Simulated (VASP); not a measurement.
# TaRu (P4/mmm) in VASP: a series of runs

TaRu is run at these levels: r2SCAN; tasks: single point.

Everything below comes from runs of VASP 6.6.1. Logs are shortened: lines on timing, memory, paths and dates and some standing lists are left out, and cuts for length are marked.

### 1 The cell of the first run

The structure is tetragonal, space group P4/mmm (No. 123). Conventional cell: a = 3.187 Å, b = 3.187 Å, c = 3.091 Å, α = 90.00°, β = 90.00°, γ = 90.00°. Within 3.6 Å of Ta (site symmetry 4/mmm) lie 8 Ru at 2.73 Å and 6 Ta at 3.09 to 3.19 Å. Ru (site symmetry 4/mmm) has 8 Ta at 2.73 Å and 6 Ru at 3.09 to 3.19 Å within 3.6 Å.

### 2 Single point, r2SCAN (strain +0.000 along x and y, -0.030 along z)

File POSCAR:

```
TaRu
1.0
    3.1870000000      0.0000000000      0.0000000000
    0.0000000000      3.1870000000      0.0000000000
    0.0000000000      0.0000000000      3.0913900000
Ta Ru
1 1
Direct
    0.5000000000      0.5000000000      0.5000000000
    0.0000000000      0.0000000000      0.0000000000
```

File INCAR.step1:

```
SYSTEM = TaRu
ALGO = Normal
EDIFF = 1E-4
ENCUT = 520
GGA = PE
ISMEAR = 0
LASPH = .TRUE.
LCHARG = .FALSE.
LREAL = .FALSE.
LWAVE = .TRUE.
NBANDS = 20
NELM = 80
PREC = Accurate
SIGMA = 0.15
```

File INCAR.step2:

```
SYSTEM = TaRu
ALGO = Normal
EDIFF = 1E-6
ENCUT = 520
ISIF = 2
ISMEAR = 0
ISTART = 1
LASPH = .TRUE.
LCHARG = .FALSE.
LMIXTAU = .TRUE.
LREAL = .FALSE.
LWAVE = .FALSE.
METAGGA = R2SCAN
NBANDS = 20
NELM = 80
PREC = Accurate
SIGMA = 0.15
```

File KPOINTS:

```
k-points
0
G
  16 16 16
  0 0 0
```

Potentials or basis: VASP PAW PBE potentials, release 64 (Ta_pv, Ru_pv).

Started as:

```
$ cat potpaw_PBE.64/Ta_pv/POTCAR potpaw_PBE.64/Ru_pv/POTCAR > POTCAR
$ cp INCAR.step1 INCAR
$ mpirun -np 1 vasp_std > vasp.out
$ cp INCAR.step2 INCAR
$ mpirun -np 1 vasp_std > vasp.out
```

OUTCAR:

```text
SYSTEM = TaRu
   EDIFF = 1E-6
   ENCUT = 520
   ISIF = 2
   ISMEAR = 0
   ISTART = 1
   LASPH = .TRUE.
   LREAL = .FALSE.
   METAGGA = R2SCAN
   NELM = 80
   PREC = Accurate

 ion  position               nearest neighbor table
   1  0.500  0.500  0.500-   2 2.73   2 2.73   2 2.73   2 2.73   2 2.73   2 2.73   2 2.73   2 2.73

   2  0.000  0.000  0.000-   1 2.73   1 2.73   1 2.73   1 2.73   1 2.73   1 2.73   1 2.73   1 2.73

  LATTYP: Found a simple tetragonal cell.
 ALAT       =     3.1870000000
 C/A-ratio  =     0.9700000000

  Lattice vectors:

 A1 = (   3.1870000000,   0.0000000000,   0.0000000000)
 A2 = (   0.0000000000,   3.1870000000,   0.0000000000)
 A3 = (   0.0000000000,   0.0000000000,   3.0913900000)

Analysis of symmetry for initial positions (statically):
=====================================================================
 Subroutine PRICEL returns:
 Original cell was already a primitive cell.

 Routine SETGRP: Setting up the symmetry group for a
 simple tetragonal supercell.

 Subroutine GETGRP returns: Found 16 space group operations
 (whereof 16 operations were pure point group operations)
 out of a pool of 16 trial point group operations.

The static configuration has the point symmetry D_4h.

Analysis of symmetry for dynamics (positions and initial velocities):
=====================================================================
 Subroutine PRICEL returns:
 Original cell was already a primitive cell.

 Routine SETGRP: Setting up the symmetry group for a
 simple tetragonal supercell.

 Subroutine GETGRP returns: Found 16 space group operations
 (whereof 16 operations were pure point group operations)
 out of a pool of 16 trial point group operations.

The dynamic configuration has the point symmetry D_4h.

 Subroutine INISYM returns: Found 16 space group operations
 (whereof 16 operations are pure point group operations),
 and found     1 'primitive' translations

----------------------------------------------------------------------------------------

                                     Primitive cell

  volume of cell :      31.3992

  direct lattice vectors                    reciprocal lattice vectors
     3.187000000  0.000000000  0.000000000     0.313774710  0.000000000  0.000000000
     0.000000000  3.187000000  0.000000000     0.000000000  0.313774710  0.000000000
     0.000000000  0.000000000  3.091390000     0.000000000  0.000000000  0.323479082

  length of vectors
     3.187000000  3.187000000  3.091390000     0.313774710  0.313774710  0.323479082

  position of ions in fractional coordinates (direct lattice)
     0.500000000  0.500000000  0.500000000
     0.000000000  0.000000000  0.000000000

  ion indices of the primitive-cell ions
   primitive index   ion index
                 1           1
                 2           2

----------------------------------------------------------------------------------------

 KPOINTS: k-points

Automatic generation of k-mesh.
 Grid dimensions read from file:
 generate k-points for:   16   16   16

 Generating k-lattice:

  Cartesian coordinates                     Fractional coordinates (reciprocal lattice)
     0.019610919  0.000000000  0.000000000     0.062500000  0.000000000  0.000000000
     0.000000000  0.019610919  0.000000000     0.000000000  0.062500000  0.000000000
     0.000000000  0.000000000  0.020217443     0.000000000  0.000000000  0.062500000

  Length of vectors
     0.019610919  0.019610919  0.020217443

  Shift w.r.t. Gamma in fractional coordinates (k-lattice)
     0.000000000  0.000000000  0.000000000

 Subroutine IBZKPT returns following result:
 ===========================================

 Found    405 irreducible k-points:

 Following reciprocal coordinates:
            Coordinates               Weight
  0.000000  0.000000  0.000000      1.000000
  0.062500  0.000000  0.000000      4.000000
  0.125000  0.000000  0.000000      4.000000
  0.187500  0.000000  0.000000      4.000000
  0.250000  0.000000  0.000000      4.000000
  0.312500  0.000000  0.000000      4.000000
[... 16 lines left out ...]
  0.437500  0.125000  0.000000      8.000000
  0.500000  0.125000  0.000000      4.000000
 [... further k-points ...]
   k-points           NKPTS =    405   k-points in BZ     NKDIM =    405   number of bands    NBANDS=     20
   number of dos      NEDOS =    301   number of ions     NIONS =      2
   total plane-waves  NPLWV =  13824
   dimension x,y,z NGX =    24 NGY =   24 NGZ =   24
   dimension x,y,z NGXF=    48 NGYF=   48 NGZF=   48
   ions per type =               1   1
   NGX,Y,Z   is equivalent  to a cutoff of  12.52, 12.52, 12.91 a.u.
   NGXF,Y,Z  is equivalent  to a cutoff of  25.04, 25.04, 25.81 a.u.
 SYSTEM =  TaRu
   PREC   = accura    normal or accurate (medium, high low for compatibility)
   ISTART =      1    job   : 0-new  1-cont  2-samecut
   ICHARG =      0    charge: 1-file 2-atom 10-const
   ISPIN  =      1    spin polarized calculation?
[... 39 lines left out ...]
  volume of cell :       31.40
 maximum number of plane-waves:       872
 NGX is ok and might be reduce to    24
   NGX = 11   NGY = 11   NGZ = 11

 number of electron      24.9999997 magnetization

 Free energy of the ion-electron system (eV)
  ---------------------------------------------------
  ext. energy  EPLUGINS =         0.00000000
  ---------------------------------------------------
  free energy    TOTEN  =       -74.65298776 eV

  energy without entropy =      -74.62243654  energy(sigma->0) =      -74.63771215

 E-fermi :   9.6593     XC(G=0): -14.5290

 val. band max:        9.6588839576   @ k =   0.5000   0.0625   0.4375
 cond. band min:       9.6598458958   @ k =   0.3125   0.0625   0.2500
 fundamental gap:      0.0009619382
 Fermi energy:         9.6593196391

 k-point     1 :       0.0000    0.0000    0.0000
  band No.  band energies     occupation
      1     -35.0270      2.00000
      2     -35.0270      2.00000
      3     -35.0109      2.00000
      4     -26.6714      2.00000
      5     -26.6714      2.00000
      6     -26.6241      2.00000
[... 12 lines left out ...]
     19      17.8293      0.00000
     20      18.0733      0.00000

 k-point     2 :       0.0625    0.0000    0.0000
  band No.  band energies     occupation
      1     -35.0308      2.00000
      2     -35.0261      2.00000
      3     -35.0102      2.00000
      4     -26.6851      2.00000
      5     -26.6717      2.00000
      6     -26.6242      2.00000
[... 12 lines left out ...]
     19      18.0632      0.00000
     20      18.2732      0.00000

 k-point     3 :       0.1250    0.0000    0.0000
  band No.  band energies     occupation
      1     -35.0417      2.00000
      2     -35.0237      2.00000
      3     -35.0080      2.00000
      4     -26.7237      2.00000
      5     -26.6725      2.00000
      6     -26.6245      2.00000
[... 12 lines left out ...]
     19      18.0633      0.00000
     20      19.3156      0.00000

 k-point     4 :       0.1875    0.0000    0.0000
  band No.  band energies     occupation
      1     -35.0580      2.00000
      2     -35.0201      2.00000
      3     -35.0048      2.00000
      4     -26.7810      2.00000
      5     -26.6736      2.00000
      6     -26.6249      2.00000
[... 12 lines left out ...]
     19      18.0633      0.00000
     20      19.7468      0.00000

 k-point     5 :       0.2500    0.0000    0.0000
  band No.  band energies     occupation
      1     -35.0772      2.00000
      2     -35.0159      2.00000
      3     -35.0010      2.00000
      4     -26.8480      2.00000
      5     -26.6750      2.00000
      6     -26.6254      2.00000
[... 12 lines left out ...]
     19      18.0633      0.00000
     20      19.7471      0.00000
[... 353 lines left out ...]
      6     -26.6228      2.00000
[... 12 lines left out ...]
     19      18.0631      0.00000
     20      19.7455      0.00000

 k-point    22 :       0.3750    0.1250    0.0000
  band No.  band energies     occupation
      1     -35.1144      2.00000
      2     -35.0276      2.00000
      3     -34.9921      2.00000
      4     -26.9581      2.00000
      5     -26.7155      2.00000
      6     -26.6224      2.00000
[... 12 lines left out ...]
     19      18.0631      0.00000
     20      19.7460      0.00000

 k-point    23 :       0.4375    0.1250    0.0000
  band No.  band energies     occupation
      1     -35.1256      2.00000
      2     -35.0260      2.00000
      3     -34.9901      2.00000
      4     -26.9928      2.00000
      5     -26.7151      2.00000
      6     -26.6222      2.00000
[... 12 lines left out ...]
     19      18.0631      0.00000
     20      19.7461      0.00000

 k-point    24 :       0.5000    0.1250    0.0000
  band No.  band energies     occupation
      1     -35.1295      2.00000
      2     -35.0255      2.00000
      3     -34.9894      2.00000
      4     -27.0049      2.00000
      5     -26.7149      2.00000
      6     -26.6221      2.00000
[... 12 lines left out ...]
     19      18.0631      0.00000
     20      19.7461      0.00000

 [... further k-points ...]

------------------------ aborting loop because EDIFF is reached ----------------------------------------

  FORCE on cell =-STRESS in cart. coord.  units (eV):
  Direction    XX          YY          ZZ          XY          YZ          ZX
  --------------------------------------------------------------------------------------
  -------------------------------------------------------------------------------------
  Total        0.4369858      0.4369858     -0.1694551      0.0000000      0.0000000      0.0000000
  in kB       22.2976961     22.2976961     -8.6466407      0.0000000      0.0000000      0.0000000
  external PRESSURE =      11.9829172 kB  Pullay stress =       0.0000000 kB

 VOLUME and BASIS-vectors are now :
 -----------------------------------------------------------------------------
  energy-cutoff  :      520.00
  volume of cell :       31.40
      direct lattice vectors                 reciprocal lattice vectors
     3.187000000  0.000000000  0.000000000     0.313774710  0.000000000  0.000000000
     0.000000000  3.187000000  0.000000000     0.000000000  0.313774710  0.000000000
     0.000000000  0.000000000  3.091390000     0.000000000  0.000000000  0.323479082

 POSITION                                       TOTAL-FORCE (eV/Angst)
 -----------------------------------------------------------------------------------
      1.59350      1.59350      1.54570         0.000000      0.000000      0.000000
      0.00000      0.00000      0.00000         0.000000      0.000000      0.000000
 -----------------------------------------------------------------------------------
    total drift:                                0.000000      0.000000     -0.000000

  FREE ENERGIE OF THE ION-ELECTRON SYSTEM (eV)
  ---------------------------------------------------
  free  energy   TOTEN  =       -74.6529877612 eV

  energy  without entropy=      -74.6224365422  energy(sigma->0) =      -74.63771215
```

Wall time 6 min (1 thread of AMD EPYC 9R45 (Zen 5), shared host); peak memory 0.33 GiB.

Results:

| Quantity | Value |
| --- | --- |
| Free energy | -74.6530 eV |
| Pressure | 1.2 GPa |
| Band gap on the k mesh | zero (an odd number of electrons rules out a gap without spin polarisation) |

Levels at points of the mesh, in eV from the Fermi level:
```
           k point  band 9  band 10  band 11  band 12  band 13  band 14  band 15  band 16  band 17  band 18
(0.00, 0.00, 0.00)   -6.34    -2.81    -2.51    -2.51     0.85     1.34     4.27     4.27     4.28     8.17
(0.50, 0.00, 0.00)   -4.20    -2.71    -2.62    -2.52    -1.56    -0.14     0.26     0.72     2.53     4.49
(0.50, 0.50, 0.00)   -4.19    -4.19    -0.44    -0.12     0.22     0.22     1.34     4.19     4.54     4.54
(0.00, 0.00, 0.50)   -4.10    -2.78    -2.78    -2.43    -1.68    -0.23    -0.23     1.26     2.28     5.26
(0.50, 0.00, 0.50)   -4.57    -4.54    -0.35     0.36     0.45     0.49     1.87     4.47     4.48     4.59
(0.50, 0.50, 0.50)   -4.07    -3.27    -3.27    -3.08    -0.34    -0.16     4.43     4.67     7.71     8.41
```

Caveat: the cell differs from its parent crystal (strain +0.000 along x and y, -0.030 along z); the PAW data sets were made with another functional, which shifts forces and pressure a little; spin-orbit coupling is left out, which moves the levels of the heavy elements.

### 3 Single point, r2SCAN (strain -0.015 along x and y, +0.000 along z)

File POSCAR:

```
TaRu
1.0
    3.1391950000      0.0000000000      0.0000000000
    0.0000000000      3.1391950000      0.0000000000
    0.0000000000      0.0000000000      3.1870000000
Ta Ru
1 1
Direct
    0.5000000000      0.5000000000      0.5000000000
    0.0000000000      0.0000000000      0.0000000000
```

File INCAR.step1:

```
SYSTEM = TaRu
PREC     = Accurate       ! precision mode
ENCUT    = 520            ! plane-wave cutoff, eV
ISMEAR   = 0              ! smearing method
SIGMA    = 0.15           ! smearing width, eV
LREAL    = .False.        ! projectors in reciprocal space
LASPH    = .True.         ! aspherical terms in the spheres
NELM     = 80             ! most SCF steps
NBANDS   = 20             ! bands
GGA      = PE             ! functional
ALGO     = Normal         ! electronic algorithm
EDIFF    = 1E-4           ! SCF threshold, eV
LWAVE    = .True.         ! write WAVECAR
LCHARG   = .False.        ! write CHGCAR
```

File INCAR.step2:

```
SYSTEM = TaRu
PREC     = Accurate       ! precision mode
ENCUT    = 520            ! plane-wave cutoff, eV
EDIFF    = 1E-6           ! SCF threshold, eV
ISMEAR   = 0              ! smearing method
SIGMA    = 0.15           ! smearing width, eV
LREAL    = .False.        ! projectors in reciprocal space
LASPH    = .True.         ! aspherical terms in the spheres
NELM     = 80             ! most SCF steps
ALGO     = Normal         ! electronic algorithm
ISIF     = 2              ! what is computed and relaxed
LWAVE    = .False.        ! write WAVECAR
LCHARG   = .False.        ! write CHGCAR
METAGGA  = R2SCAN         ! meta-GGA
LMIXTAU  = .True.       
NBANDS   = 20             ! bands
ISTART   = 1
```

File KPOINTS:

```
regular mesh
0
Gamma
  16 16 16
  0 0 0
```

Potentials or basis: VASP PAW PBE potentials, release 64 (Ta_pv, Ru_pv).

Started as:

```
$ cat potpaw_PBE.64/Ta_pv/POTCAR potpaw_PBE.64/Ru_pv/POTCAR > POTCAR
$ cp INCAR.step1 INCAR
$ mpirun -np 1 vasp_std > vasp.out
$ cp INCAR.step2 INCAR
$ mpirun -np 1 vasp_std > vasp.out
```

Wall time 6.7 min (1 thread of AMD EPYC 9R45 (Zen 5), shared host); peak memory 0.32 GiB.

Results (log left out):

```yaml
Free_energy: -74.6471 eV
Pressure: 1.1 GPa
Band_gap_on_the_k_mesh: zero (an odd number of electrons rules out a gap without spin polarisation)
```

Stress tensor (GPa, compression positive):
```
-0.25  0.00  0.00
 0.00 -0.25  0.00
 0.00  0.00  3.74
```

Levels at points of the mesh, in eV from the Fermi level:
| k point | band 10 | band 11 | band 12 | band 13 | band 14 | band 15 |
| --- | --- | --- | --- | --- | --- | --- |
| (0.00, 0.00, 0.00) | -2.69 | -2.69 | -2.56 | 0.96 | 1.19 | 4.24 |
| (0.50, 0.00, 0.00) | -2.77 | -2.69 | -2.55 | -1.65 | -0.21 | -0.01 |
| (0.50, 0.50, 0.00) | -4.58 | -0.31 | 0.26 | 0.43 | 0.43 | 1.86 |
| (0.00, 0.00, 0.50) | -2.64 | -2.64 | -2.64 | -1.61 | 0.03 | 0.03 |
| (0.50, 0.00, 0.50) | -4.40 | -0.41 | 0.08 | 0.30 | 0.33 | 1.59 |
| (0.50, 0.50, 0.50) | -3.29 | -3.21 | -3.21 | -0.32 | -0.23 | 4.46 |

Caveat: the cell differs from its parent crystal (strain -0.015 along x and y, +0.000 along z); the PAW data sets were made with another functional, which shifts forces and pressure a little; spin-orbit coupling is left out, which moves the levels of the heavy elements.

### 4 Single point, r2SCAN (strain +0.000 along x and y, -0.015 along z)

File POSCAR:

```
TaRu
1.0
    3.1870000000      0.0000000000      0.0000000000
    0.0000000000      3.1870000000      0.0000000000
    0.0000000000      0.0000000000      3.1391950000
Ta Ru
1 1
Direct
    0.5000000000      0.5000000000      0.5000000000
    0.0000000000      0.0000000000      0.0000000000
```

File INCAR.step1:

```
SYSTEM = TaRu
PREC = Accurate
ENCUT = 520
ISMEAR = 0
SIGMA = 0.15
LREAL = .FALSE.
LASPH = .TRUE.
NELM = 80
NBANDS = 20
GGA = PE
ALGO = Normal
EDIFF = 1E-4
LWAVE = .TRUE.
LCHARG = .FALSE.
```

File INCAR.step2:

```
SYSTEM = TaRu
PREC = Accurate
ENCUT = 520
EDIFF = 1E-6
ISMEAR = 0
SIGMA = 0.15
LREAL = .FALSE.
LASPH = .TRUE.
NELM = 80
ALGO = Normal
ISIF = 2
LWAVE = .FALSE.
LCHARG = .TRUE.
METAGGA = R2SCAN
LMIXTAU = .TRUE.
LELF = .TRUE.
LVHAR = .TRUE.
NBANDS = 20
ISTART = 1
```

File KPOINTS:

```
regular mesh
0
G
  16 16 16
  0 0 0
```

Started as:

```
$ cat potpaw_PBE.64/Ta_pv/POTCAR potpaw_PBE.64/Ru_pv/POTCAR > POTCAR
$ cp INCAR.step1 INCAR
$ mpirun -np 1 vasp_std > vasp.out
$ cp INCAR.step2 INCAR
$ mpirun -np 1 vasp_std > vasp.out
```

Wall time 6.7 min (1 thread of AMD EPYC 9R45 (Zen 5), shared host); peak memory 0.33 GiB.

It converged, with:

```
Free energy            : -74.6439 eV
Pressure               : -2.9 GPa
Band gap on the k mesh : zero (an odd number of electrons rules out a gap without spin polarisation)
```

Stress tensor (GPa, compression positive):
```
-1.91  0.00  0.00
 0.00 -1.91  0.00
 0.00  0.00 -4.87
```

Levels at points of the mesh, in eV from the Fermi level:
| k point | band 10 | band 11 | band 12 | band 13 | band 14 | band 15 |
| --- | --- | --- | --- | --- | --- | --- |
| (0.00, 0.00, 0.00) | -2.69 | -2.55 | -2.55 | 0.95 | 1.18 | 4.16 |
| (0.50, 0.00, 0.00) | -2.67 | -2.58 | -2.54 | -1.59 | -0.10 | 0.10 |
| (0.50, 0.50, 0.00) | -4.26 | -0.41 | -0.01 | 0.24 | 0.24 | 1.48 |
| (0.00, 0.00, 0.50) | -2.71 | -2.71 | -2.45 | -1.64 | -0.14 | -0.14 |
| (0.50, 0.00, 0.50) | -4.42 | -0.35 | 0.21 | 0.35 | 0.37 | 1.74 |
| (0.50, 0.50, 0.50) | -3.21 | -3.21 | -3.12 | -0.31 | -0.23 | 4.39 |

Caveat: the cell differs from its parent crystal (strain +0.000 along x and y, -0.015 along z); the PAW data sets were made with another functional, which shifts forces and pressure a little; spin-orbit coupling is left out, which moves the levels of the heavy elements.

### 5 The runs side by side

| cell | gap on the mesh (eV) | pressure (GPa) |
| --- | --- | --- |
| a = 3.187, b = 3.187, c = 3.091 Å, 2 atoms | none | 1.2 |
| a = 3.139, b = 3.139, c = 3.187 Å, 2 atoms | none | 1.1 |
| a = 3.187, b = 3.187, c = 3.139 Å, 2 atoms | none | -2.9 |

Alike in all rows: task single point; level r2SCAN; potentials or basis VASP PAW PBE potentials, release 64 (Ta_pv, Ru_pv); no spin polarisation; k mesh 16 × 16 × 16; cutoff (eV) 520; smearing gaussian 0.15 eV.

Caveats: the PAW data sets were made with another functional, which shifts forces and pressure a little; spin-orbit coupling is left out, which moves the levels of the heavy elements.

Absolute energies hang on the potentials; compare differences alone.
